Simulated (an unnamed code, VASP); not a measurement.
# CuF2 (CuF2 monolayer) in two plane-wave programs, part 2 of 2

Wanted: the spread between two codes on one cell, functional and k mesh. The cell is taken from a series of runs on this material, whose earlier steps may have relaxed, scaled, displaced or heated it; both programs get it as it stands.

VASP 6.6.1 and the unnamed code.

So far: The starting structure; the unnamed code: single point, r2SCAN, DFT+U.

## 3. VASP: single point, r2SCAN, DFT+U

Level of this step: r2SCAN, DFT+U (Cu d 3.9 eV), spin-polarised from a ferromagnetic start; plane waves and PAW (Cu, F) (VASP).

The same cell, functional, mesh and smearing now go to VASP, with its own data sets.

Lines of VASP's logs that name or quote its potential files are left out.

Contents of INCAR:

```
SYSTEM = CuF2
PREC = Accurate
ENCUT = 580
EDIFF = 1E-06
NELM = 200
ISMEAR = -1
SIGMA = 0.03
LREAL = .FALSE.
ALGO = Normal
METAGGA = R2SCAN
LASPH = .TRUE.
NBANDS = 53
ISPIN = 2
MAGMOM = 0.82 0.82 0.82 0.08 0.08 0.08 0.07 0.07 0.07
LDAU = .TRUE.
LDAUTYPE = 2
LDAUL = 2 -1
LDAUU = 3.9 0
LDAUJ = 0 0
LDAUPRINT = 1
LMAXMIX = 4
LORBIT = 11
LWAVE = .FALSE.
LCHARG = .FALSE.
ISIF = 2
GGA_COMPAT = .FALSE.
LMIXTAU = .TRUE.
KPAR = 2
```

Contents of POSCAR:

```
CuF2
1.0
    3.9567658800      0.0000000000      0.0000000000
    0.0000000000     11.1983940000      0.0000000000
    0.0000000000      0.0000000000     15.0000000000
Cu F
3 6
Direct
    0.0000000000      0.0000000000      0.5000000000
    0.0000000000      0.3333333333      0.5000000000
    0.0000000000      0.6666666667      0.5000000000
    0.5000000000      0.0000000000      0.5000000000
    0.5000000000      0.3333333333      0.5000000000
    0.5000000000      0.6666666667      0.5000000000
    0.0000000000      0.1666666667      0.5000000000
    0.0000000000      0.5000000000      0.5000000000
    0.0000000000      0.8333333333      0.5000000000
```

Contents of KPOINTS:

```
Automatic mesh
0
Gamma
7 3 1
0 0 0
```

PAW data sets: Cu and F (PBE family, release 64).

Run with:

```console
> mpirun -np 2 vasp_std
```

Numbers of over 12 decimals in the logs are rounded to 6 here.

What it wrote:

```text
[banner, memory and clock lines left out]
running    2 mpi-ranks, on    1 nodes
 distrk:  each k-point on    1 cores,    2 groups
 distr:  one band on    1 cores,    1 groups

 POSCAR found type information on POSCAR CuF
 POSCAR found :  2 types and       9 ions
|                                                                             |
|               ----> ADVICE to this user running VASP <----                  |
|                                                                             |
|     You enforced a specific xc type in the INCAR file but a different       |
|     [... a line on the potential file left out ...]
|     I HOPE YOU KNOW WHAT YOU ARE DOING!                                     |
|                                                                             |

 LDA part: xc-table for (None), standard interpolation
 POSCAR, INCAR and KPOINTS ok, starting setup
 FFT: planning ... GRIDC
 FFT: planning ... GRID_SOFT
 FFT: planning ... GRID
 WAVECAR not read
 entering main loop
       N       E                     dE             d eps       ncg     rms          rms(c)
DAV:   1     0.830277115610E+03    0.83028E+03   -0.29125E+04  1696   0.123E+03
DAV:   2     0.101384202787E+03   -0.72889E+03   -0.64913E+03  2073   0.315E+02
DAV:   3    -0.782624982816E+02   -0.17965E+03   -0.17631E+03  2390   0.181E+02
DAV:   4    -0.881208565762E+02   -0.98584E+01   -0.98368E+01  2312   0.582E+01
DAV:   5    -0.882515294296E+02   -0.13067E+00   -0.13057E+00  2310   0.708E+00    0.182E+01
DAV:   6    -0.725118863383E+02    0.15740E+02   -0.53256E+01  2644   0.102E+02    0.659E+00
DAV:   7    -0.652588495550E+02    0.72530E+01   -0.80533E+00  2504   0.224E+01    0.465E+00
DAV:   8    -0.687718658430E+02   -0.35130E+01   -0.11451E+00  2342   0.192E+01    0.272E+00
DAV:   9    -0.637251205111E+02    0.50467E+01   -0.13856E+00  2360   0.156E+01    0.159E+00
DAV:  10    -0.640052624117E+02   -0.28014E+00   -0.43753E-01  2103   0.517E+00    0.593E-01
DAV:  11    -0.638194124937E+02    0.18585E+00   -0.62147E-02  2010   0.212E+00    0.214E-01
DAV:  12    -0.633956467041E+02    0.42377E+00   -0.82422E-02  2203   0.250E+00    0.155E-01
DAV:  13    -0.630361081443E+02    0.35954E+00   -0.68059E-02  1829   0.189E+00    0.126E-01
DAV:  14    -0.629268188683E+02    0.10929E+00   -0.13459E-01  1802   0.248E+00    0.158E-01
[...]
DAV:  27    -0.628943375539E+02   -0.83951E-03   -0.16346E-04  1706   0.990E-02    0.438E-03
DAV:  28    -0.628943680715E+02   -0.30518E-04   -0.46373E-05  1706   0.570E-02    0.385E-03
DAV:  29    -0.628959987418E+02   -0.16307E-02   -0.31246E-04  1696   0.122E-01    0.195E-03
DAV:  30    -0.628959806067E+02    0.18135E-04   -0.95615E-06  1674   0.244E-02    0.205E-03
DAV:  31    -0.628960022857E+02   -0.21679E-04   -0.16621E-05  1642   0.332E-02    0.162E-03
DAV:  32    -0.628961938522E+02   -0.19157E-03   -0.32636E-05  1706   0.443E-02    0.811E-04
DAV:  33    -0.628962193215E+02   -0.25469E-04   -0.17324E-05  1698   0.333E-02    0.116E-03
DAV:  34    -0.628962201131E+02   -0.79158E-06   -0.54899E-06  1570   0.194E-02
   1 F= -.62896220E+02 E0= -.62896220E+02  d E =-.145801E-10  mag=     3.0000
```

From OUTCAR (step 3):

```text
ion  position               nearest neighbor table
   1  0.000  0.000  0.500-   7 1.87   9 1.87   4 1.98   4 1.98
   2  0.000  0.333  0.500-   7 1.87   8 1.87   5 1.98   5 1.98
   3  0.000  0.667  0.500-   9 1.87   8 1.87   6 1.98   6 1.98
   4  0.500  0.000  0.500-   1 1.98   1 1.98
   5  0.500  0.333  0.500-   2 1.98   2 1.98
   6  0.500  0.667  0.500-   3 1.98   3 1.98
   7  0.000  0.167  0.500-   2 1.87   1 1.87
   8  0.000  0.500  0.500-   2 1.87   3 1.87
   9  0.000  0.833  0.500-   3 1.87   1 1.87

  LATTYP: Found a simple orthorhombic cell.
 ALAT       =     3.9567658800
 B/A-ratio  =     2.8301886792
 C/A-ratio  =     3.7909748656

 Subroutine GETGRP returns: Found  8 space group operations
 (whereof  8 operations were pure point group operations)

The static configuration has the point symmetry D_2h.

 Found      8 irreducible k-points:

   k-points           NKPTS =      8   k-points in BZ     NKDIM =      8   number of bands    NBANDS=     53

   dimension x,y,z NGX =    32 NGY =   90 NGZ =  120
   dimension x,y,z NGXF=    64 NGYF=  180 NGZF=  240

   ENCUT  =  580.0 eV  42.63 Ry    6.53 a.u.   7.77 21.99 29.46*2*pi/ulx,y,z

   NELECT =      75.0000    total number of electrons

 k-points in reciprocal lattice and weights: Automatic mesh
   0.00000000  0.00000000  0.00000000       0.048
   0.14285714  0.00000000  0.00000000       0.095
   0.28571429  0.00000000  0.00000000       0.095
   0.42857143  0.00000000  0.00000000       0.095
   0.00000000  0.33333333  0.00000000       0.095
   0.14285714  0.33333333  0.00000000       0.190
   0.28571429  0.33333333  0.00000000       0.190
   0.42857143  0.33333333  0.00000000       0.190

atom =   1  type =  1  l = 2

 onsite density matrix

spin component  1

  0.9863  0.0000 -0.0000 -0.0000 -0.0000
  0.0000  0.9814 -0.0000 -0.0000  0.0000
 -0.0000 -0.0000  0.9693 -0.0000  0.0020
 -0.0000 -0.0000 -0.0000  0.9786  0.0000
 -0.0000  0.0000  0.0020  0.0000  1.0256

spin component  2

  0.9863 -0.0000  0.0000  0.0000  0.0000
 -0.0000  0.9803  0.0000 -0.0000 -0.0000
  0.0000  0.0000  0.9610  0.0000 -0.0291
  0.0000 -0.0000  0.0000  0.9773 -0.0000
  0.0000 -0.0000 -0.0291 -0.0000  0.1838

 occupancies and eigenvectors

  o =  0.1827  v =  0.0000  0.0000  0.0000  0.0000  0.0000  0.0000 -0.0000  0.0374  0.0000  0.9993      0.0000  0.0000  0.0000  0.0000  0.0000  0.0000  0.0000  0.0000  0.0000  0.0000
  o =  0.9621  v =  0.0000  0.0000  0.0000  0.0000  0.0000  0.0000 -0.0000 -0.9993  0.0000  0.0374      0.0000  0.0000  0.0000  0.0000  0.0000  0.0000  0.0000  0.0000  0.0000  0.0000
  o =  0.9692  v =  0.0000  0.0000  0.9994  0.0000 -0.0357  0.0000  0.0000  0.0000  0.0000  0.0000      0.0000  0.0000  0.0000  0.0000  0.0000  0.0000  0.0000  0.0000  0.0000  0.0000
  o =  0.9773  v =  0.0000  0.0000  0.0000  0.0000  0.0000  0.0000  0.0000  0.0000  1.0000  0.0000      0.0000  0.0000  0.0000  0.0000  0.0000  0.0000  0.0000  0.0000  0.0000  0.0000
  o =  0.9786  v =  0.0000  0.0000 -0.0000  1.0000  0.0000  0.0000  0.0000  0.0000  0.0000  0.0000      0.0000  0.0000  0.0000  0.0000  0.0000  0.0000  0.0000  0.0000  0.0000  0.0000
  o =  0.9803  v =  0.0000  0.0000  0.0000  0.0000  0.0000  0.0000  1.0000 -0.0000 -0.0000  0.0000      0.0000  0.0000  0.0000  0.0000  0.0000  0.0000  0.0000  0.0000  0.0000  0.0000
  o =  0.9814  v =  0.0000  1.0000 -0.0000 -0.0000  0.0000  0.0000  0.0000  0.0000  0.0000  0.0000      0.0000  0.0000  0.0000  0.0000  0.0000  0.0000  0.0000  0.0000  0.0000  0.0000
  o =  0.9863  v =  0.0000  0.0000  0.0000  0.0000  0.0000  1.0000  0.0000  0.0000  0.0000  0.0000      0.0000  0.0000  0.0000  0.0000  0.0000  0.0000  0.0000  0.0000  0.0000  0.0000
  o =  0.9863  v =  1.0000  0.0000  0.0000  0.0000  0.0000  0.0000  0.0000  0.0000  0.0000  0.0000      0.0000  0.0000  0.0000  0.0000  0.0000  0.0000  0.0000  0.0000  0.0000  0.0000
  o =  1.0257  v =  0.0000  0.0000 -0.0357  0.0000 -0.9994  0.0000  0.0000  0.0000  0.0000  0.0000      0.0000  0.0000  0.0000  0.0000  0.0000  0.0000  0.0000  0.0000  0.0000  0.0000

atom =   2  type =  1  l = 2

 onsite density matrix

spin component  1

  0.9863  0.0000  0.0000  0.0000 -0.0000
  0.0000  0.9814 -0.0000 -0.0000  0.0000
  0.0000 -0.0000  0.9693  0.0000  0.0020
  0.0000 -0.0000  0.0000  0.9786 -0.0000
 -0.0000  0.0000  0.0020 -0.0000  1.0256

spin component  2

  0.9863  0.0000 -0.0000 -0.0000  0.0000
  0.0000  0.9803  0.0000 -0.0000 -0.0000
 -0.0000  0.0000  0.9610 -0.0000 -0.0291
 -0.0000 -0.0000 -0.0000  0.9773  0.0000
  0.0000 -0.0000 -0.0291  0.0000  0.1838

 occupancies and eigenvectors

  o =  0.1827  v =  0.0000  0.0000  0.0000  0.0000  0.0000  0.0000  0.0000 -0.0374 -0.0000 -0.9993      0.0000  0.0000  0.0000  0.0000  0.0000  0.0000  0.0000  0.0000  0.0000  0.0000
  o =  0.9621  v =  0.0000  0.0000  0.0000  0.0000  0.0000  0.0000  0.0000 -0.9993  0.0000  0.0374      0.0000  0.0000  0.0000  0.0000  0.0000  0.0000  0.0000  0.0000  0.0000  0.0000
[...]
o =  0.9786  v =  0.0000  0.0000 -0.0000 -1.0000  0.0000  0.0000  0.0000  0.0000  0.0000  0.0000      0.0000  0.0000  0.0000  0.0000  0.0000  0.0000  0.0000  0.0000  0.0000  0.0000
  o =  0.9803  v =  0.0000  0.0000  0.0000  0.0000  0.0000  0.0000  1.0000 -0.0000 -0.0000  0.0000      0.0000  0.0000  0.0000  0.0000  0.0000  0.0000  0.0000  0.0000  0.0000  0.0000
  o =  0.9814  v =  0.0000  1.0000 -0.0000  0.0000 -0.0000  0.0000  0.0000  0.0000  0.0000  0.0000      0.0000  0.0000  0.0000  0.0000  0.0000  0.0000  0.0000  0.0000  0.0000  0.0000
  o =  0.9863  v =  0.0000  0.0000  0.0000  0.0000  0.0000  1.0000  0.0000  0.0000  0.0000  0.0000      0.0000  0.0000  0.0000  0.0000  0.0000  0.0000  0.0000  0.0000  0.0000  0.0000
  o =  0.9863  v =  1.0000  0.0000  0.0000  0.0000  0.0000  0.0000  0.0000  0.0000  0.0000  0.0000      0.0000  0.0000  0.0000  0.0000  0.0000  0.0000  0.0000  0.0000  0.0000  0.0000
  o =  1.0257  v =  0.0000  0.0000  0.0357 -0.0000  0.9994  0.0000  0.0000  0.0000  0.0000  0.0000      0.0000  0.0000  0.0000  0.0000  0.0000  0.0000  0.0000  0.0000  0.0000  0.0000

 average (electrostatic) potential at core
       1 -82.0703       2 -82.0703       3 -82.0703       4 -87.0100       5 -87.0100
       6 -87.0100       7 -87.7274       8 -87.7274       9 -87.7274

 E-fermi :  -5.6575

 spin component 1
 k-point     1 :       0.0000    0.0000    0.0000
  band No.  band energies     occupation
    ...
     35      -7.6739      1.00000
     36      -7.6739      1.00000
     37      -7.6390      1.00000
     38      -7.6390      1.00000
     39      -7.3838      1.00000
     40      -1.1750      0.00000
     41       0.5225      0.00000
     42       0.5225      0.00000
     43       0.9246      0.00000
     44       1.3135      0.00000
    ...

 k-point     2 :       0.1429    0.0000    0.0000
  band No.  band energies     occupation
    ...
     35      -7.6383      1.00000
     36      -7.6383      1.00000
     37      -7.3735      1.00000
     38      -7.3735      1.00000
     39      -7.3486      1.00000
     40      -0.8578      0.00000
     41       0.7362      0.00000
     42       0.7362      0.00000
     43       1.0761      0.00000
     44       1.5148      0.00000
    ...

 k-point     3 :       0.2857    0.0000    0.0000
  band No.  band energies     occupation
    ...
     35      -7.4528      1.00000
     36      -7.4528      1.00000
     37      -7.2713      1.00000
     38      -6.9677      1.00000
     39      -6.9677      1.00000
     40      -0.0312      0.00000
     41       1.3578      0.00000
     42       1.3578      0.00000
     43       1.5084      0.00000
     44       2.1104      0.00000
    ...

 k-point     4 :       0.4286    0.0000    0.0000
  band No.  band energies     occupation
    ...
     35      -7.2109      1.00000
     36      -7.1003      1.00000
     37      -7.1003      1.00000
     38      -6.6517      1.00000
     39      -6.6517      1.00000
     40       0.9393      0.00000
     41       2.0816      0.00000
     42       2.2064      0.00000
     43       2.2064      0.00000
     44       2.4878      0.00000
    ...

 k-point     5 :       0.0000    0.3333    0.0000
  band No.  band energies     occupation
    ...
     35      -7.7143      1.00000
     36      -7.6297      1.00000
     37      -7.5826      1.00000
     38      -7.5660      1.00000
     39      -7.4356      1.00000
     40      -0.9500      0.00000
     41      -0.3344      0.00000
     42       1.0284      0.00000
     43       1.3312      0.00000
     44       1.3567      0.00000
    ...

 k-point     6 :       0.1429    0.3333    0.0000
  band No.  band energies     occupation
    ...
     35      -7.6564      1.00000
     36      -7.6221      1.00000
     37      -7.4290      1.00000
     38      -7.3629      1.00000
     39      -7.3560      1.00000
     40      -0.6537      0.00000
     41      -0.0827      0.00000
     42       1.1769      0.00000
     43       1.4690      0.00000
     44       1.5534      0.00000
    ...

  Total      -13.3015955     -2.9922216     -0.2736871      0.0000000      0.0000000      0.0000000
  in kB      -32.0646838     -7.2130175     -0.6597472      0.0000000      0.0000000      0.0000000
  external PRESSURE =     -13.3124828 kB  Pullay stress =       0.0000000 kB

  energy-cutoff  :      580.00
  volume of cell :      664.64
      direct lattice vectors                 reciprocal lattice vectors
     3.956765880  0.000000000  0.000000000     0.252731658  0.000000000  0.000000000
     0.000000000 11.198394000  0.000000000     0.000000000  0.089298519  0.000000000
     0.000000000  0.000000000 15.000000000     0.000000000  0.000000000  0.066666667

 POSITION                                       TOTAL-FORCE (eV/Angst)
 -----------------------------------------------------------------------------------
      0.00000      0.00000      7.50000         0.000000     -0.000000     -0.000000
      0.00000      3.73280      7.50000        -0.000000     -0.000000      0.000000
      0.00000      7.46560      7.50000         0.000000     -0.000000      0.000000
      1.97838      0.00000      7.50000        -0.000000     -0.000000     -0.000000
      1.97838      3.73280      7.50000        -0.000000      0.000000     -0.000000
      1.97838      7.46560      7.50000         0.000000     -0.000000      0.000000
      0.00000      1.86640      7.50000        -0.000000     -0.000000     -0.000000
      0.00000      5.59920      7.50000         0.000000     -0.000000      0.000000
      0.00000      9.33199      7.50000         0.000000      0.000000     -0.000000
 -----------------------------------------------------------------------------------
    total drift:                                0.000000      0.000000      0.000000

  FREE ENERGIE OF THE ION-ELECTRON SYSTEM (eV)
  ---------------------------------------------------
  free  energy   TOTEN  =       -62.8962201131 eV

  energy  without entropy=      -62.8962201131  energy(sigma->0) =      -62.89622011

 total charge
# of ion       s       p       d       tot
------------------------------------------
    1        0.290   0.313   9.013   9.616
    2        0.290   0.313   9.013   9.616
    3        0.290   0.313   9.013   9.616
    4        1.729   4.372   0.000   6.100
    5        1.729   4.372   0.000   6.100
    6        1.729   4.372   0.000   6.100
    7        1.729   4.406   0.000   6.134
    8        1.729   4.406   0.000   6.134
    9        1.729   4.406   0.000   6.134
--------------------------------------------------
tot         11.242  27.271  27.038  65.551

 magnetization (x)
# of ion       s       p       d       tot
------------------------------------------
    1        0.007   0.008   0.853   0.867
    2        0.007   0.008   0.853   0.867
    3        0.007   0.008   0.853   0.867
    4        0.005   0.071   0.000   0.076
    5        0.005   0.071   0.000   0.076
    6        0.005   0.071   0.000   0.076
    7        0.005   0.058   0.000   0.063
    8        0.005   0.058   0.000   0.063
    9        0.005   0.058   0.000   0.063
--------------------------------------------------
tot          0.051   0.411   2.558   3.020

[... 6 further parts left out ...]
```

The magnetic state follows from one typed start and may not be the lowest.

## 4. Comparison

Known differences besides the potentials themselves: VASP starts from the moments at which the unnamed code ended; U acts on the PAW sphere in VASP and on atomic orbitals in the unnamed code, so only states and trends compare; VASP keeps PBE cores, the unnamed code makes them for the functional; the data sets hold 99 valence electrons in the unnamed code (on its default PAW (the set named soft_2) files) and 75 in VASP; the cutoff is 500 eV in the unnamed code and 580 eV in VASP; site moments are counted in spheres of each program's own size. Total energies have different zeros and are not compared.

Compared:

| quantity | unnamed code | VASP | difference |
| --- | --- | --- | --- |
| gap on the k mesh (eV) | 1.762 | 2.162 | -0.400 |
| total moment (μB) | 3.00 | 3.00 | 0.00 |
| moment on Cu1 (μB) | 0.82 | 0.87 | -0.04 |
| moment on Cu2 (μB) | 0.82 | 0.87 | -0.04 |
| moment on Cu3 (μB) | 0.82 | 0.87 | -0.04 |
| moment on F4 (μB) | 0.08 | 0.08 | +0.01 |
| moment on F5 (μB) | 0.08 | 0.08 | +0.01 |
| moment on F6 (μB) | 0.08 | 0.08 | +0.01 |
| moment on F7 (μB) | 0.07 | 0.06 | +0.01 |
| moment on F8 (μB) | 0.07 | 0.06 | +0.01 |

A gap on the mesh is an upper bound, since the band edges may lie between its points. Where the cell holds vacuum, a pressure given here is an average over it and none of the material.

## 5. Outcome

```yaml
difference_in_gap_on_the_k_mesh_single_point_r2scan_dft_u: -0.40 eV
```

In words: The difference in gap on the k mesh is -0.40 eV (single point, r2SCAN, DFT+U). The data sets hold unlike numbers of valence electrons (99 in the unnamed code and 75 in VASP), so part of the differences may come from the potentials. What causes the difference of the single point, r2SCAN, DFT+U pair stays open here. How closely two codes agree says nothing of how well the functional describes the real material.

[Lines on the potential files, build, host, timing and source positions are cut from VASP's logs without a mark.]

[Logs are printed without paths, hosts, clocks, repeated set-up lines and the standing remarks that a program may print on its own settings, such as how far it seeks lower states.]

[Hosts, paths, dates, database ids (printed as entryN), source tags and the programs' standing remarks are cut or masked in the printed files.]

[VASP runs that did not converge can be left out without a line of their own.]
